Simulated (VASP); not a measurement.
# BaThO3 (Pm-3m) in VASP: single point with PBEsol

Aim: the single point of BaThO3 with PBEsol.

Everything below comes from runs of VASP 6.6.1. Logs are shortened: lines on timing, memory, paths and dates and some standing lists are left out, and cuts for length are marked.

**1. Starting point**

The structure is cubic, space group Pm-3m (No. 221). The conventional cell has a = 4.553 Å, b = 4.553 Å, c = 4.553 Å, α = 90.00°, β = 90.00°, γ = 90.00°. Ba (site symmetry m-3m) is surrounded by 12 O at 3.22 Å. Th (site symmetry m-3m) has 6 O at 2.28 Å as nearest neighbours. O (site symmetry 4/mmm) has 2 Th at 2.28 Å as nearest neighbours.

**2. Single point, PBEsol**

INCAR reads:

```
  PREC = Accurate
  ENCUT = 520
  EDIFF = 1E-7
  ISMEAR = 0
  SIGMA = 0.01
  LREAL = False
  LASPH = True
  NELM = 100
  ALGO = Normal
  ISIF = 2
  LWAVE = False
  LCHARG = False
  GGA = PS
  NBANDS = 28
```

KPOINTS reads:

```
Automatic mesh
0
Gamma
  6 6 6
```

POSCAR reads:

```
BaThO3
1.0
    4.5534556785      0.0000000000      0.0000000000
    0.0000000000      4.5534556785      0.0000000000
    0.0000000000      0.0000000000      4.5534556785
Ba Th O
1 1 3
Direct
    0.0000000000      0.0000000000      0.0000000000
    0.5000000000      0.5000000000      0.5000000000
    0.5000000000      0.5000000000      0.0000000000
    0.0000000000      0.5000000000      0.5000000000
    0.5000000000      0.0000000000      0.5000000000
```

Potentials or basis: VASP PAW PBE potentials, release 64 (Ba_sv, Th, O).

Launch:

```bash
> cat potpaw_PBE.64/Ba_sv/POTCAR potpaw_PBE.64/Th/POTCAR potpaw_PBE.64/O/POTCAR > POTCAR
> mpirun -np 1 vasp_std > vasp.out
```

OUTCAR:

```text
PREC = Accurate
   ENCUT = 520
   EDIFF = 1E-7
   ISMEAR = 0
   LREAL = False
   LASPH = True
   NELM = 100
   ISIF = 2
   GGA = PS

 ion  position               nearest neighbor table
   1  0.000  0.000  0.000-   3 3.22   4 3.22   5 3.22   4 3.22   5 3.22   3 3.22   4 3.22   4 3.22
                             3 3.22   5 3.22   5 3.22   3 3.22   2 3.94   2 3.94   2 3.94   2 3.94
   2  0.500  0.500  0.500-   3 2.28   4 2.28   5 2.28   3 2.28   5 2.28   4 2.28   1 3.94   1 3.94
                             1 3.94   1 3.94   1 3.94   1 3.94   1 3.94   1 3.94
   3  0.500  0.500  0.000-   2 2.28   2 2.28   1 3.22   1 3.22   1 3.22   1 3.22
   4  0.000  0.500  0.500-   2 2.28   2 2.28   1 3.22   1 3.22   1 3.22   1 3.22
   5  0.500  0.000  0.500-   2 2.28   2 2.28   1 3.22   1 3.22   1 3.22   1 3.22

  LATTYP: Found a simple cubic cell.
 ALAT       =     4.5534556785

  Lattice vectors:

 A1 = (   4.5534556785,   0.0000000000,   0.0000000000)
 A2 = (   0.0000000000,   4.5534556785,   0.0000000000)
 A3 = (   0.0000000000,   0.0000000000,   4.5534556785)

Analysis of symmetry for initial positions (statically):
=====================================================================
 Subroutine PRICEL returns:
 Original cell was already a primitive cell.

 Routine SETGRP: Setting up the symmetry group for a
 simple cubic supercell.

 Subroutine GETGRP returns: Found 48 space group operations
 (whereof 48 operations were pure point group operations)
 out of a pool of 48 trial point group operations.

The static configuration has the point symmetry O_h .

Analysis of symmetry for dynamics (positions and initial velocities):
=====================================================================
 Subroutine PRICEL returns:
 Original cell was already a primitive cell.

 Routine SETGRP: Setting up the symmetry group for a
 simple cubic supercell.

 Subroutine GETGRP returns: Found 48 space group operations
 (whereof 48 operations were pure point group operations)
 out of a pool of 48 trial point group operations.

The dynamic configuration has the point symmetry O_h .

 Subroutine INISYM returns: Found 48 space group operations
 (whereof 48 operations are pure point group operations),
 and found     1 'primitive' translations

----------------------------------------------------------------------------------------

                                     Primitive cell

  volume of cell :      94.4112

  direct lattice vectors                    reciprocal lattice vectors
     4.553455678  0.000000000  0.000000000     0.219613426  0.000000000  0.000000000
     0.000000000  4.553455678  0.000000000     0.000000000  0.219613426  0.000000000
     0.000000000  0.000000000  4.553455678     0.000000000  0.000000000  0.219613426

  length of vectors
     4.553455678  4.553455678  4.553455678     0.219613426  0.219613426  0.219613426

  position of ions in fractional coordinates (direct lattice)
     0.000000000  0.000000000  0.000000000
     0.500000000  0.500000000  0.500000000
     0.500000000  0.500000000  0.000000000
     0.000000000  0.500000000  0.500000000
     0.500000000  0.000000000  0.500000000

  ion indices of the primitive-cell ions
   primitive index   ion index
                 1           1
                 2           2
                 3           3
                 4           4
                 5           5

----------------------------------------------------------------------------------------

 KPOINTS: Automatic mesh

Automatic generation of k-mesh.
 Grid dimensions read from file:
 generate k-points for:    6    6    6

 Generating k-lattice:

  Cartesian coordinates                     Fractional coordinates (reciprocal lattice)
     0.036602238  0.000000000  0.000000000     0.166666667  0.000000000  0.000000000
     0.000000000  0.036602238  0.000000000     0.000000000  0.166666667  0.000000000
     0.000000000  0.000000000  0.036602238     0.000000000  0.000000000  0.166666667

  Length of vectors
     0.036602238  0.036602238  0.036602238

  Shift w.r.t. Gamma in fractional coordinates (k-lattice)
     0.000000000  0.000000000  0.000000000

 Subroutine IBZKPT returns following result:
 ===========================================

 Found     20 irreducible k-points:

 Following reciprocal coordinates:
            Coordinates               Weight
  0.000000  0.000000  0.000000      1.000000
  0.166667  0.000000  0.000000      6.000000
  0.333333  0.000000  0.000000      6.000000
  0.500000  0.000000  0.000000      3.000000
  0.166667  0.166667  0.000000     12.000000
  0.333333  0.166667  0.000000     24.000000
[... 12 lines left out ...]
  0.500000  0.500000  0.333333      6.000000
  0.500000  0.500000  0.500000      1.000000
   k-points           NKPTS =     20   k-points in BZ     NKDIM =     20   number of bands    NBANDS=     28
   number of dos      NEDOS =    301   number of ions     NIONS =      5
   total plane-waves  NPLWV =  46656
   dimension x,y,z NGX =    36 NGY =   36 NGZ =   36
   dimension x,y,z NGXF=    72 NGYF=   72 NGZF=   72
   ions per type =               1   1   3
   NGX,Y,Z   is equivalent  to a cutoff of  13.14, 13.14, 13.14 a.u.
   NGXF,Y,Z  is equivalent  to a cutoff of  26.29, 26.29, 26.29 a.u.
 SYSTEM =  unknown system
   PREC   = accura    normal or accurate (medium, high low for compatibility)
   ISTART =      0    job   : 0-new  1-cont  2-samecut
   ICHARG =      2    charge: 1-file 2-atom 10-const
   ISPIN  =      1    spin polarized calculation?
   LNONCOLLINEAR =      F non collinear calculations
   LSORBIT =      F    spin-orbit coupling
   LASPH  =      T    aspherical Exc in radial PAW
   ENCUT  =  520.0 eV  38.22 Ry    6.18 a.u.   8.47  8.47  8.47*2*pi/ulx,y,z
   NELM   =    100;   NELMIN=  2; NELMDL= -5     # of ELM steps
   EDIFF  = 0.1E-06   stopping-criterion for ELM
   LREAL  =      F    real-space projection
   EDIFFG = 0.1E-05   stopping-criterion for IOM
   NSW    =      0    number of steps for IOM
   IBRION =     -1    ionic relax: 0-MD 1-quasi-New 2-CG
   NFREE  =      0    steps in history (QN), initial steepest desc. (CG)
   ISIF   =      2    stress and relaxation
   ISYM   =      2    0-nonsym 1-usesym 2-fastsym
   POTIM  = 0.5000    time-step for ionic-motion
   TEBEG  =    0.0;   TEEND  =   0.0 temperature during run
   PSTRESS=    0.0 pullay stress
   NELECT =      40.0000    total number of electrons
   NUPDOWN=      -1.0000    fix difference up-down
   EMIN   =  10.00;   EMAX   =-10.00  energy-range for DOS
   EFERMI =   0.00;   METHOD = LEGACY
   ISMEAR =     0;   SIGMA  =   0.01  broadening in eV -4-tet -1-fermi 0-gaus
   EFERMI_NEDOS =   21; number of points for ismear=-14 and -15
   IALGO  =     38    algorithm
   IMIX   =      4    mixing-type and parameters
     AMIX     =   0.40;   BMIX     =  1.00
     AMIX_MAG =   1.60;   BMIX_MAG =  1.00
  volume/ion in A,a.u.               =      18.88       127.42
  Fermi-wavevector in a.u.,A,eV,Ry     =   1.229571  2.323553 20.569908  1.511846
  Thomas-Fermi vector in A             =   2.364453
   LORBIT       =      0    0 simple, 1 ext, 2 COOP (PROOUT), +10 PAW based schemes
   GGA     = PS    functional components
   LHFCALC =     F    Hartree Fock is set to
   AEXX    =    0.0000 exact exchange contribution
   IVDW    =     0    specifies the selected vdW correction
   LEPSILON=     F    determine dielectric tensor
   LRPA    =     F    only Hartree local field effects (RPA)
 non-spin polarized calculation
 Gauss-broadening in eV      SIGMA  =   0.01
  energy-cutoff  :      520.00
  volume of cell :       94.41
 maximum number of plane-waves:      2562
 NGX is ok and might be reduce to    36
   NGX = 17   NGY = 17   NGZ = 17

 number of electron      40.0000016 magnetization

 Free energy of the ion-electron system (eV)
  ---------------------------------------------------
  ext. energy  EPLUGINS =         0.00000000
  ---------------------------------------------------
  free energy    TOTEN  =       -42.31120056 eV

  energy without entropy =      -42.31120056  energy(sigma->0) =      -42.31120056

 E-fermi :   3.1853     XC(G=0): -10.1361

 val. band max:        3.0692688928   @ k =   0.0000   0.0000   0.0000
 cond. band min:       6.0991096597   @ k =   0.0000   0.0000   0.0000
 fundamental gap:      3.0298407669
 Fermi energy:         3.1852600377

 k-point     1 :       0.0000    0.0000    0.0000
  band No.  band energies     occupation
      1     -33.1205      2.00000
      2     -24.0343      2.00000
      3     -13.3074      2.00000
      4     -13.3074      2.00000
      5     -13.1375      2.00000
      6     -11.9505      2.00000
[... 20 lines left out ...]
     27       8.8241      0.00000
     28       9.8152      0.00000

 k-point     2 :       0.1667    0.0000    0.0000
  band No.  band energies     occupation
      1     -33.1171      2.00000
      2     -24.0318      2.00000
      3     -14.0366      2.00000
      4     -13.3045      2.00000
      5     -13.2184      2.00000
      6     -11.9350      2.00000
[... 20 lines left out ...]
     27       8.7135      0.00000
     28       9.7136      0.00000

 k-point     3 :       0.3333    0.0000    0.0000
  band No.  band energies     occupation
      1     -33.1104      2.00000
      2     -24.0267      2.00000
      3     -14.7960      2.00000
      4     -13.2987      2.00000
      5     -13.2792      2.00000
      6     -11.9035      2.00000
[... 20 lines left out ...]
     27       8.3577      0.00000
     28       9.5881      0.00000

 k-point     4 :       0.5000    0.0000    0.0000
  band No.  band energies     occupation
      1     -33.1070      2.00000
      2     -24.0241      2.00000
      3     -15.0651      2.00000
      4     -13.3083      2.00000
      5     -13.2960      2.00000
      6     -11.8875      2.00000
[... 20 lines left out ...]
     27       9.4949      0.00000
     28       9.5873      0.00000

 k-point     5 :       0.1667    0.1667    0.0000
  band No.  band energies     occupation
      1     -33.1138      2.00000
      2     -24.0290      2.00000
      3     -14.0754      2.00000
      4     -14.0066      2.00000
      5     -13.2678      2.00000
      6     -11.9210      2.00000
[... 20 lines left out ...]
     27       8.6895      0.00000
     28       9.6150      0.00000

 k-point     6 :       0.3333    0.1667    0.0000
  band No.  band energies     occupation
      1     -33.1071      2.00000
      2     -24.0234      2.00000
      3     -14.8036      2.00000
      4     -14.0547      2.00000
      5     -13.2831      2.00000
      6     -11.8927      2.00000
[... 339 lines left out ...]
      5     -14.7979      2.00000
      6      -9.2821      2.00000
[... 20 lines left out ...]
     27       8.9920      0.00000
     28       9.0153      0.00000

 k-point    18 :       0.5000    0.3333    0.3333
  band No.  band energies     occupation
      1     -33.0873      2.00000
      2     -24.0048      2.00000
      3     -15.0696      2.00000
      4     -14.7958      2.00000
      5     -14.7880      2.00000
      6      -9.2783      2.00000
[... 20 lines left out ...]
     27       8.9670      0.00000
     28       9.0550      0.00000

 k-point    19 :       0.5000    0.5000    0.3333
  band No.  band energies     occupation
      1     -33.0840      2.00000
      2     -24.0018      2.00000
      3     -15.0631      2.00000
      4     -15.0631      2.00000
      5     -14.7803      2.00000
      6      -9.2821      2.00000
[... 20 lines left out ...]
     27       8.8416      0.00000
     28       9.1342      0.00000

 k-point    20 :       0.5000    0.5000    0.5000
  band No.  band energies     occupation
      1     -33.0807      2.00000
      2     -23.9990      2.00000
      3     -15.0516      2.00000
      4     -15.0516      2.00000
      5     -15.0516      2.00000
      6      -9.3168      2.00000
[... 20 lines left out ...]
     27       8.7937      0.00000
     28       9.6410      0.00000

------------------------ aborting loop because EDIFF is reached ----------------------------------------

  FORCE on cell =-STRESS in cart. coord.  units (eV):
  Direction    XX          YY          ZZ          XY          YZ          ZX
  --------------------------------------------------------------------------------------
  -------------------------------------------------------------------------------------
  Total       -0.1180906     -0.1180906     -0.1180906      0.0000000      0.0000000      0.0000000
  in kB       -2.0040223     -2.0040223     -2.0040223      0.0000000      0.0000000      0.0000000
  external PRESSURE =      -2.0040223 kB  Pullay stress =       0.0000000 kB

 VOLUME and BASIS-vectors are now :
 -----------------------------------------------------------------------------
  energy-cutoff  :      520.00
  volume of cell :       94.41
      direct lattice vectors                 reciprocal lattice vectors
     4.553455678  0.000000000  0.000000000     0.219613426  0.000000000  0.000000000
     0.000000000  4.553455678  0.000000000     0.000000000  0.219613426  0.000000000
     0.000000000  0.000000000  4.553455678     0.000000000  0.000000000  0.219613426

 POSITION                                       TOTAL-FORCE (eV/Angst)
 -----------------------------------------------------------------------------------
      0.00000      0.00000      0.00000         0.000000      0.000000      0.000000
      2.27673      2.27673      2.27673         0.000000      0.000000      0.000000
      2.27673      2.27673      0.00000         0.000000      0.000000      0.000000
      0.00000      2.27673      2.27673         0.000000      0.000000      0.000000
      2.27673      0.00000      2.27673         0.000000      0.000000      0.000000
 -----------------------------------------------------------------------------------
    total drift:                                0.000000      0.000000      0.000000

  FREE ENERGIE OF THE ION-ELECTRON SYSTEM (eV)
  ---------------------------------------------------
  free  energy   TOTEN  =       -42.3112005625 eV

  energy  without entropy=      -42.3112005625  energy(sigma->0) =      -42.31120056
```

Run time: 30 s. Hardware: 1 thread of Intel Xeon 6975P-C (Granite Rapids), shared host; peak memory 0.24 GiB.

Results:

- Free energy: -42.3112 eV
- Pressure: -0.2 GPa
- Band gap on the k mesh: 3.03 eV, direct

Caveat: the PAW data sets were made with another functional, which shifts forces and pressure a little; spin-orbit coupling is left out, which moves the levels of the heavy elements. PBEsol gaps usually lie below the measured ones, often by a third to a half.
